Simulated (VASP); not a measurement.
# CdTe: convergence, excitations by TDDFT

CdTe, F-43m (no. 216), 2 atoms in the cell. LDA, TDDFT by the Casida equation; PAW potentials Te_GW, Cd_GW (LDA set). VASP 6.6.1.

Wanted: first bright excitation within 0.05 eV; spectrum broadened by 0.3 eV (imaginary part of ε) within 12 %.

Kernel: local xc kernel.

POSCAR:
```
CdTe
1.0
    0.0000000000      3.2050000000      3.2050000000
    3.2050000000      0.0000000000      3.2050000000
    3.2050000000      3.2050000000      0.0000000000
Te Cd
1 1
Direct
    0.7500000000      0.7500000000      0.7500000000
    0.0000000000      0.0000000000      0.0000000000
```

The series start from Conduction bands in the pairs: 4; Valence bands in the pairs: 3; Largest pair energy (eV): 25; Cutoff of the response function (eV): 150; Grid for exchange-like terms: Normal; k mesh: 4 × 4 × 4. Each series keeps the choices made before it, and each single choice may use up half of a tolerance.

## Conduction bands in the pairs

| Conduction bands in the pairs | First bright excitation (eV) | Spectrum broadened by 0.3 eV (imaginary part of ε), largest deviation against the largest value | Time (s) |
|---|---|---|---|
| 1 | 0.626 | 16 % | 3.5 |
| 2 | 0.626 | 9.8 % | 3.8 |
| 4 | 0.625 | 3.3 % | 4.4 |
| 8 (reference) | 0.625 | 0 % | 5.4 |

## Valence bands in the pairs

| Valence bands in the pairs | First bright excitation (eV) | Spectrum broadened by 0.3 eV (imaginary part of ε), largest deviation against the largest value | Time (s) |
|---|---|---|---|
| 1 | 0.626 | 67 % | 3.7 |
| 2 | 0.625 | 33 % | 4.1 |
| 3 | 0.625 | 0.79 % | 4.4 |
| 4 | 0.625 | 0.28 % | 4.9 |
| 6 (reference) | 0.625 | 0 % | 6.6 |

## Largest pair energy (eV)

| Largest pair energy (eV) | First bright excitation (eV) | Spectrum broadened by 0.3 eV (imaginary part of ε), largest deviation against the largest value | Time (s) |
|---|---|---|---|
| 9 | 0.625 | 7.5 % | 4.7 |
| 13 | 0.625 | 0.62 % | 4.9 |
| 18 | 0.625 | 0.36 % | 4.7 |
| 25 (reference) | 0.625 | 0 % | 4.4 |

## Cutoff of the response function (eV)

| Cutoff of the response function (eV) | First bright excitation (eV) | Spectrum broadened by 0.3 eV (imaginary part of ε), largest deviation against the largest value | Time (s) |
|---|---|---|---|
| 40 | 0.623 | 1.6 % | 5.2 |
| 80 | 0.625 | 0.031 % | 4.8 |
| 150 (reference) | 0.625 | 0 % | 4.9 |

## Grid for exchange-like terms

| Grid for exchange-like terms | First bright excitation (eV) | Spectrum broadened by 0.3 eV (imaginary part of ε), largest deviation against the largest value | Time (s) |
|---|---|---|---|
| Normal | 0.623 | 0 % | 5.2 |
| Fast | 0.623 | 0.0067 % | 4.2 |

## k mesh

| k mesh | First bright excitation (eV) | Spectrum broadened by 0.3 eV (imaginary part of ε), largest deviation against the largest value | Time (s) |
|---|---|---|---|
| 2 × 2 × 2 | 0.502 | 3615 % | 3.3 |
| 4 × 4 × 4 | 0.623 | 189 % | 5.2 |
| 6 × 6 × 6 (reference) | 0.635 | 0 % | 24 |

## Question

The rows run from the loosest to the tightest (no order: grid for exchange-like terms). For each series: choose the loosest value from which every tighter one stays within half of the tolerance; where there is no order, keep the first row unless others stay within half of the tolerance and are at least 30 % faster, and then take the fastest.

## Answer

- Conduction bands in the pairs: 4
- Valence bands in the pairs: 3
- Largest pair energy (eV): 13
- Cutoff of the response function (eV): 40
- Grid for exchange-like terms: Normal
- k mesh: 6 × 6 × 6, the tightest run, since the next looser one already misses (convergence isn't shown beyond it)

## All choices together

| Input | First bright excitation (eV) | Spectrum broadened by 0.3 eV (imaginary part of ε), largest deviation against the largest value | Time (s) |
|---|---|---|---|
| default band counts on the coarsest mesh (naive) | 0.515 | 3607 % | 3.2 |
| chosen settings | 0.635 | 7.7 % | 24 |
| reference settings throughout | 0.636 | 0 % | 398 |

The chosen settings stay within the tolerance of the reference run, but the reference itself isn't shown to be converged in: k mesh.

## The input

INCAR.step1:
```
SYSTEM = CdTe
  PREC = Accurate
  ENCUT = 200
  ISMEAR = 0
  SIGMA = 0.02
  EDIFF = 1E-7
  LASPH = .TRUE.
  KPAR = 4
  LWAVE = .TRUE.
  LCHARG = .FALSE.
  LOPTICS = .TRUE.
  ALGO = Normal
  NBANDS = 21
  NEDOS = 2000
  CSHIFT = 0.1
  GGA = CA
```

INCAR.step2:
```
SYSTEM = CdTe
  PREC = Accurate
  ENCUT = 200
  ISMEAR = 0
  SIGMA = 0.02
  EDIFF = 1E-7
  LASPH = .TRUE.
  KPAR = 4
  LWAVE = .FALSE.
  LCHARG = .FALSE.
  ALGO = TDHF
  NBANDS = 21
  NBANDSO = 3
  NBANDSV = 4
  IBSE = 2
  NBSEEIG = 4
  LHARTREE = .TRUE.
  LADDER = .FALSE.
  LFXC = .TRUE.
  ENCUTGW = 40
  GGA = CA
  PRECFOCK = Normal
  ANTIRES = 0
  OMEGAMAX = 13
  CSHIFT = 0.15
  NOMEGA = 1000
  ISTART = 1
```

KPOINTS:
```
Automatic mesh
0
Gamma
  6 6 6
  0 0 0
```

Commands (each step's output is kept before the next begins):
```
cat potpaw_LDA.64/Te_GW/POTCAR potpaw_LDA.64/Cd_GW/POTCAR > POTCAR
cp INCAR.step1 INCAR
mpirun -np 4 vasp_std > vasp.out
cp INCAR.step2 INCAR
mpirun -np 4 vasp_std > vasp.out
```

Limits: The 6×6×6 mesh is coarse for a spectrum: peaks stand apart that a denser mesh merges, and ε at zero frequency can be far too high in small-gap crystals; spin-orbit coupling is left out, which can matter with atoms this heavy.

The chosen input took VASP 6.6.1 24 s on 4 cores (Intel Xeon 6975P-C (Granite Rapids)), a shared host.

## An input that fails: no orbital derivatives

VASP's message: WAVEDER is missing or contains insufficient number of bands for this calculation, which will result in incorrect transitions and dielectric function. You should redo the groundstate calculation with LOPTICS = .TRUE. If you wish to proceed anyway, you can set IDIOT = 0.

Changed tags against the starting input:
```
(step 1)
- LOPTICS = True
```
